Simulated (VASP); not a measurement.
ScIr3:

```xyz
4
Lattice="3.9277 0.0000 0.0000 0.0000 3.9277 0.0000 0.0000 0.0000 3.9277" Properties=species:S:1:pos:R:3 pbc="T T T"
Ir    1.9638    0.0000    1.9638
Ir    1.9638    1.9638    0.0000
Ir    0.0000    1.9638    1.9638
Sc    0.0000    0.0000    0.0000
```

The cell comes from a database or a generator and needn't be the stable form of this composition.

| Item | Value |
| --- | --- |
| Program | VASP 6.6.1 |
| Task | relaxation of cell and atoms |
| Functional | revTPSS |
| Potentials or basis | VASP PAW PBE potentials, release 64 (Ir, Sc_sv) |
| Cutoff | 600 eV |
| k mesh | 7 × 7 × 7 |
| Occupations | methfessel-paxton, width 0.1 eV |
| Spin | no spin polarisation |

At the start: pressure -4.4 GPa; volume 15.15 Å³/atom.

Question: Where does the relaxation end?

Answer: Over 3 steps the energy falls by 3.5 meV/atom and the volume is 14.90 Å³/atom (-1.6 %); space group Pm-3m (No. 221, to 0.05 Å).

The path:
```
step  energy change (eV)  largest force (eV/Å)  pressure (GPa)  volume (Å³)
   1              0.0000                0.0000           -4.36        60.59
   2              0.0866                0.0000           13.23        57.05
   3             -0.0139                0.0000           -0.06        59.61
```

Final structure:
```
CELL_PARAMETERS angstrom
3.90628 0.00000 0.00000
0.00000 3.90628 0.00000
0.00000 0.00000 3.90628
ATOMIC_POSITIONS crystal
Ir 0.50000 0.00000 0.50000
Ir 0.50000 0.50000 0.00000
Ir 0.00000 0.50000 0.50000
Sc 0.00000 0.00000 0.00000
```

Caveat: the PAW data sets were made with another functional, which shifts forces and pressure a little.

Timing: the revTPSS cell relaxation behind this (4 atoms in its input) needed 3.4 min (wall time) on one MPI rank of Intel Xeon Platinum 8488C (Sapphire Rapids). Command: `mpirun -np 1 vasp_std > vasp.out`. The host was shared, so the time is rough.
